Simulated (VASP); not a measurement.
# Rb3Tl (Fm-3m) in VASP: a series of runs

Aim: see how the results for Rb3Tl move with the level of theory and the settings. Levels: LDA, BLYP, PBEsol. Tasks: single point.

Everything below comes from runs of VASP 6.6.1. Logs are shortened: lines on timing, memory, paths and dates and some standing lists are left out, and cuts for length are marked.

### 1 The cell of the first run

The structure is cubic, space group Fm-3m (No. 225). Conventional cell: a = 9.825 Å, b = 9.825 Å, c = 9.825 Å, α = 90.00°, β = 90.00°, γ = 90.00°. Within 5.6 Å of Rb (site symmetry -43m) lie 10 Rb at 4.25 to 4.91 Å and 4 Tl at 4.25 Å. Within 5.6 Å of Rb (site symmetry m-3m) lie 8 Rb at 4.25 Å and 6 Tl at 4.91 Å. Tl (site symmetry m-3m) has 14 Rb at 4.25 to 4.91 Å within 5.6 Å.

### 2 Single point, LDA

File INCAR:

```
SYSTEM = Rb3Tl
  PREC = Accurate
  ENCUT = 500
  EDIFF = 1E-6
  ISMEAR = -1
  SIGMA = 0.1
  LREAL = .FALSE.
  LASPH = .TRUE.
  NELM = 120
  ALGO = Normal
  ISIF = 2
  LWAVE = .FALSE.
  LCHARG = .FALSE.
  GGA = CA
  NBANDS = 28
  GGA_COMPAT = .FALSE.
```

File KPOINTS:

```
regular mesh
0
G
  5 5 5
  0 0 0
```

File POSCAR:

```
Rb3Tl
1.0
    0.0000000000      4.9123200000      4.9123200000
    4.9123200000      0.0000000000      4.9123200000
    4.9123200000      4.9123200000      0.0000000000
Rb Tl
3 1
Direct
    0.2500000000      0.2500000000      0.2500000000
    0.7500000000      0.7500000000      0.7500000000
    0.5000000000      0.5000000000      0.5000000000
    0.0000000000      0.0000000000      0.0000000000
```

Potentials or basis: VASP PAW LDA potentials, release 64 (Rb_sv, Tl_d).

Command:

```sh
> cat potpaw_LDA.64/Rb_sv/POTCAR potpaw_LDA.64/Tl_d/POTCAR > POTCAR
> mpirun -np 1 vasp_std > vasp.out
```

OUTCAR:

```text
SYSTEM = Rb3Tl
   PREC = Accurate
   ENCUT = 500
   EDIFF = 1E-6
   ISMEAR = -1
   LREAL = .FALSE.
   LASPH = .TRUE.
   NELM = 120
   ISIF = 2
   GGA = CA

 ion  position               nearest neighbor table
   1  0.250  0.250  0.250-   4 4.25   4 4.25   4 4.25   3 4.25   4 4.25   3 4.25   3 4.25   3 4.25
                             2 4.91   2 4.91   2 4.91   2 4.91   2 4.91   2 4.91
   2  0.750  0.750  0.750-   3 4.25   3 4.25   3 4.25   3 4.25   4 4.25   4 4.25   4 4.25   4 4.25
                             1 4.91   1 4.91   1 4.91   1 4.91   1 4.91   1 4.91
   3  0.500  0.500  0.500-   1 4.25   1 4.25   1 4.25   1 4.25   2 4.25   2 4.25   2 4.25   2 4.25
                             4 4.91   4 4.91   4 4.91   4 4.91   4 4.91   4 4.91
   4  0.000  0.000  0.000-   2 4.25   2 4.25   2 4.25   1 4.25   2 4.25   1 4.25   1 4.25   1 4.25
                             3 4.91   3 4.91   3 4.91   3 4.91   3 4.91   3 4.91

  LATTYP: Found a face centered cubic cell.
 ALAT       =     9.8246400000

  Lattice vectors:

 A1 = (   0.0000000000,   4.9123200000,   4.9123200000)
 A2 = (   4.9123200000,   0.0000000000,   4.9123200000)
 A3 = (   4.9123200000,   4.9123200000,   0.0000000000)

Analysis of symmetry for initial positions (statically):
=====================================================================
 Subroutine PRICEL returns:
 Original cell was already a primitive cell.

 Routine SETGRP: Setting up the symmetry group for a
 face centered cubic supercell.

 Subroutine GETGRP returns: Found 48 space group operations
 (whereof 48 operations were pure point group operations)
 out of a pool of 48 trial point group operations.

The static configuration has the point symmetry O_h .

Analysis of symmetry for dynamics (positions and initial velocities):
=====================================================================
 Subroutine PRICEL returns:
 Original cell was already a primitive cell.

 Routine SETGRP: Setting up the symmetry group for a
 face centered cubic supercell.

 Subroutine GETGRP returns: Found 48 space group operations
 (whereof 48 operations were pure point group operations)
 out of a pool of 48 trial point group operations.

The dynamic configuration has the point symmetry O_h .

 Subroutine INISYM returns: Found 48 space group operations
 (whereof 48 operations are pure point group operations),
 and found     1 'primitive' translations

----------------------------------------------------------------------------------------

                                     Primitive cell

  volume of cell :     237.0773

  direct lattice vectors                    reciprocal lattice vectors
     0.000000000  4.912320000  4.912320000    -0.101784900  0.101784900  0.101784900
     4.912320000  0.000000000  4.912320000     0.101784900 -0.101784900  0.101784900
     4.912320000  4.912320000  0.000000000     0.101784900  0.101784900 -0.101784900

  length of vectors
     6.947069567  6.947069567  6.947069567     0.176296618  0.176296618  0.176296618

  position of ions in fractional coordinates (direct lattice)
     0.250000000  0.250000000  0.250000000
     0.750000000  0.750000000  0.750000000
     0.500000000  0.500000000  0.500000000
     0.000000000  0.000000000  0.000000000

  ion indices of the primitive-cell ions
   primitive index   ion index
                 1           1
                 2           2
                 3           3
                 4           4

----------------------------------------------------------------------------------------

 KPOINTS: regular mesh

Automatic generation of k-mesh.
 Grid dimensions read from file:
 generate k-points for:    5    5    5

 Generating k-lattice:

  Cartesian coordinates                     Fractional coordinates (reciprocal lattice)
    -0.020356980  0.020356980  0.020356980     0.200000000  0.000000000  0.000000000
     0.020356980 -0.020356980  0.020356980     0.000000000  0.200000000  0.000000000
     0.020356980  0.020356980 -0.020356980     0.000000000  0.000000000  0.200000000

  Length of vectors
     0.035259324  0.035259324  0.035259324

  Shift w.r.t. Gamma in fractional coordinates (k-lattice)
     0.000000000  0.000000000  0.000000000

 Subroutine IBZKPT returns following result:
 ===========================================

 Found     10 irreducible k-points:

 Following reciprocal coordinates:
            Coordinates               Weight
  0.000000  0.000000  0.000000      1.000000
  0.200000  0.000000  0.000000      8.000000
  0.400000  0.000000  0.000000      8.000000
  0.200000  0.200000  0.000000      6.000000
  0.400000  0.200000  0.000000     24.000000
 -0.400000  0.200000  0.000000     24.000000
 -0.200000  0.200000  0.000000     12.000000
  0.400000  0.400000  0.000000      6.000000
 -0.400000  0.400000  0.000000     12.000000
 -0.400000  0.400000  0.200000     24.000000
   k-points           NKPTS =     10   k-points in BZ     NKDIM =     10   number of bands    NBANDS=     28
   number of dos      NEDOS =    301   number of ions     NIONS =      4
   total plane-waves  NPLWV = 157464
   dimension x,y,z NGX =    54 NGY =   54 NGZ =   54
   dimension x,y,z NGXF=   108 NGYF=  108 NGZF=  108
   ions per type =               3   1
   NGX,Y,Z   is equivalent  to a cutoff of  12.92, 12.92, 12.92 a.u.
   NGXF,Y,Z  is equivalent  to a cutoff of  25.84, 25.84, 25.84 a.u.
 SYSTEM =  Rb3Tl
   PREC   = accura    normal or accurate (medium, high low for compatibility)
   ISTART =      0    job   : 0-new  1-cont  2-samecut
   ICHARG =      2    charge: 1-file 2-atom 10-const
   ISPIN  =      1    spin polarized calculation?
   LNONCOLLINEAR =      F non collinear calculations
   LSORBIT =      F    spin-orbit coupling
   LASPH  =      T    aspherical Exc in radial PAW
   ENCUT  =  500.0 eV  36.75 Ry    6.06 a.u.  12.67 12.67 12.67*2*pi/ulx,y,z
   NELM   =    120;   NELMIN=  2; NELMDL= -5     # of ELM steps
   EDIFF  = 0.1E-05   stopping-criterion for ELM
   LREAL  =      F    real-space projection
   EDIFFG = 0.1E-04   stopping-criterion for IOM
   NSW    =      0    number of steps for IOM
   IBRION =     -1    ionic relax: 0-MD 1-quasi-New 2-CG
   NFREE  =      0    steps in history (QN), initial steepest desc. (CG)
   ISIF   =      2    stress and relaxation
   ISYM   =      2    0-nonsym 1-usesym 2-fastsym
   POTIM  = 0.5000    time-step for ionic-motion
   TEBEG  =    0.0;   TEEND  =   0.0 temperature during run
   PSTRESS=    0.0 pullay stress
   NELECT =      40.0000    total number of electrons
   NUPDOWN=      -1.0000    fix difference up-down
   EMIN   =  10.00;   EMAX   =-10.00  energy-range for DOS
   EFERMI =   0.00;   METHOD = LEGACY
   ISMEAR =    -1;   SIGMA  =   0.10  broadening in eV -4-tet -1-fermi 0-gaus
   EFERMI_NEDOS =   21; number of points for ismear=-14 and -15
   IALGO  =     38    algorithm
   IMIX   =      4    mixing-type and parameters
     AMIX     =   0.40;   BMIX     =  1.00
     AMIX_MAG =   1.60;   BMIX_MAG =  1.00
  volume/ion in A,a.u.               =      59.27       399.97
  Fermi-wavevector in a.u.,A,eV,Ry     =   0.904617  1.709479 11.134087  0.818332
  Thomas-Fermi vector in A             =   2.028086
   LORBIT       =      0    0 simple, 1 ext, 2 COOP (PROOUT), +10 PAW based schemes
   GGA     = CA    functional components
   LHFCALC =     F    Hartree Fock is set to
   AEXX    =    0.0000 exact exchange contribution
   IVDW    =     0    specifies the selected vdW correction
   LEPSILON=     F    determine dielectric tensor
   LRPA    =     F    only Hartree local field effects (RPA)
 non-spin polarized calculation
  energy-cutoff  :      500.00
  volume of cell :      237.08
 maximum number of plane-waves:      6041
 NGX is ok and might be reduce to    54
   NGX = 25   NGY = 25   NGZ = 25

 number of electron      39.9999998 magnetization

 Free energy of the ion-electron system (eV)
  ---------------------------------------------------
  ext. energy  EPLUGINS =         0.00000000
  ---------------------------------------------------
  free energy    TOTEN  =        -5.88037718 eV

  energy without entropy =       -5.71687351  energy(sigma->0) =       -5.79862535

 E-fermi :   0.9021     XC(G=0):  -6.9722

 val. band max:        0.8166402402   @ k =  -0.2000   0.2000   0.0000
 cond. band min:       1.0246491225   @ k =  -0.4000   0.2000   0.0000
 fundamental gap:      0.2080088824
 Fermi energy:         0.9021076936

 k-point     1 :       0.0000    0.0000    0.0000
  band No.  band energies     occupation
      1     -27.8919      2.00000
      2     -27.4511      2.00000
      3     -27.4458      2.00000
      4     -12.0703      2.00000
      5     -12.0703      2.00000
      6     -12.0703      2.00000
[... 20 lines left out ...]
     27       3.1956      0.00000
     28       4.6935      0.00000

 k-point     2 :       0.2000    0.0000    0.0000
  band No.  band energies     occupation
      1     -27.8917      2.00000
      2     -27.4507      2.00000
      3     -27.4463      2.00000
      4     -12.0740      2.00000
      5     -12.0740      2.00000
      6     -12.0721      2.00000
[... 20 lines left out ...]
     27       3.2539      0.00000
     28       3.9212      0.00000

 k-point     3 :       0.4000    0.0000    0.0000
  band No.  band energies     occupation
      1     -27.8914      2.00000
      2     -27.4495      2.00000
      3     -27.4478      2.00000
      4     -12.0798      2.00000
      5     -12.0798      2.00000
      6     -12.0732      2.00000
[... 20 lines left out ...]
     27       3.4199      0.00000
     28       3.8888      0.00000

 k-point     4 :       0.2000    0.2000    0.0000
  band No.  band energies     occupation
      1     -27.8917      2.00000
      2     -27.4506      2.00000
      3     -27.4465      2.00000
      4     -12.0786      2.00000
      5     -12.0786      2.00000
      6     -12.0662      2.00000
[... 20 lines left out ...]
     27       3.4198      0.00000
     28       4.3921      0.00000

 k-point     5 :       0.4000    0.2000    0.0000
  band No.  band energies     occupation
      1     -27.8914      2.00000
      2     -27.4499      2.00000
      3     -27.4475      2.00000
      4     -12.0846      2.00000
      5     -12.0830      2.00000
      6     -12.0669      2.00000
[... 20 lines left out ...]
     27       3.6471      0.00000
     28       4.0070      0.00000

 k-point     6 :      -0.4000    0.2000    0.0000
  band No.  band energies     occupation
      1     -27.8913      2.00000
      2     -27.4489      2.00000
      3     -27.4486      2.00000
      4     -12.0838      2.00000
      5     -12.0806      2.00000
      6     -12.0738      2.00000
[... 20 lines left out ...]
     27       3.7054      0.00000
     28       3.7885      0.00000

 k-point     7 :      -0.2000    0.2000    0.0000
  band No.  band energies     occupation
      1     -27.8915      2.00000
      2     -27.4501      2.00000
      3     -27.4472      2.00000
      4     -12.0786      2.00000
      5     -12.0773      2.00000
      6     -12.0743      2.00000
[... 20 lines left out ...]
     27       3.6027      0.00000
     28       3.8039      0.00000

 k-point     8 :       0.4000    0.4000    0.0000
  band No.  band energies     occupation
      1     -27.8913      2.00000
      2     -27.4499      2.00000
      3     -27.4476      2.00000
      4     -12.0913      2.00000
      5     -12.0913      2.00000
      6     -12.0576      2.00000
[... 20 lines left out ...]
     27       3.8609      0.00000
     28       4.2806      0.00000

 k-point     9 :      -0.4000    0.4000    0.0000
  band No.  band energies     occupation
      1     -27.8912      2.00000
      2     -27.4494      2.00000
      3     -27.4482      2.00000
      4     -12.0908      2.00000
      5     -12.0895      2.00000
      6     -12.0621      2.00000
[... 20 lines left out ...]
     27       3.9978      0.00000
     28       4.2186      0.00000

 k-point    10 :      -0.4000    0.4000    0.2000
  band No.  band energies     occupation
      1     -27.8912      2.00000
      2     -27.4493      2.00000
      3     -27.4483      2.00000
      4     -12.0918      2.00000
      5     -12.0797      2.00000
      6     -12.0696      2.00000
[... 20 lines left out ...]
     27       3.8345      0.00000
     28       4.1325      0.00000

------------------------ aborting loop because EDIFF is reached ----------------------------------------

  FORCE on cell =-STRESS in cart. coord.  units (eV):
  Direction    XX          YY          ZZ          XY          YZ          ZX
  --------------------------------------------------------------------------------------
  -------------------------------------------------------------------------------------
  Total       -1.3141578     -1.3141578     -1.3141578      0.0000000      0.0000000     -0.0000000
  in kB       -8.8811288     -8.8811288     -8.8811288      0.0000000      0.0000000     -0.0000000
  external PRESSURE =      -8.8811288 kB  Pullay stress =       0.0000000 kB

 VOLUME and BASIS-vectors are now :
 -----------------------------------------------------------------------------
  energy-cutoff  :      500.00
  volume of cell :      237.08
      direct lattice vectors                 reciprocal lattice vectors
     0.000000000  4.912320000  4.912320000    -0.101784900  0.101784900  0.101784900
     4.912320000  0.000000000  4.912320000     0.101784900 -0.101784900  0.101784900
     4.912320000  4.912320000  0.000000000     0.101784900  0.101784900 -0.101784900

 POSITION                                       TOTAL-FORCE (eV/Angst)
 -----------------------------------------------------------------------------------
      2.45616      2.45616      2.45616        -0.000000     -0.000000      0.000000
      7.36848      7.36848      7.36848         0.000000      0.000000     -0.000000
      4.91232      4.91232      4.91232         0.000000      0.000000     -0.000000
      0.00000      0.00000      0.00000         0.000000      0.000000     -0.000000
 -----------------------------------------------------------------------------------
    total drift:                                0.000000      0.000000     -0.000000

  FREE ENERGIE OF THE ION-ELECTRON SYSTEM (eV)
  ---------------------------------------------------
  free  energy   TOTEN  =        -5.8803771831 eV

  energy  without entropy=       -5.7168735086  energy(sigma->0) =       -5.79862535
```

Run time: 64 s. Hardware: 1 thread of AMD EPYC 7R13 (Zen 3), shared host; peak memory 0.28 GiB.

Results:

```
Free energy            : -5.8804 eV
Pressure               : -0.9 GPa
Band gap on the k mesh : zero (bands 20 and 21 overlap by 0.31 eV)
```

Levels at points of the mesh, in eV from the Fermi level:
| k point | band 16 | band 17 | band 18 | band 19 | band 20 | band 21 | band 22 | band 23 |
| --- | --- | --- | --- | --- | --- | --- | --- | --- |
| (0.00, 0.00, 0.00) | -11.49 | -11.49 | -6.13 | -0.70 | 0.22 | 0.22 | 0.22 | 1.67 |

Caveat: spin-orbit coupling is left out, which moves the levels of the heavy elements.

[end of part 1 of 2]
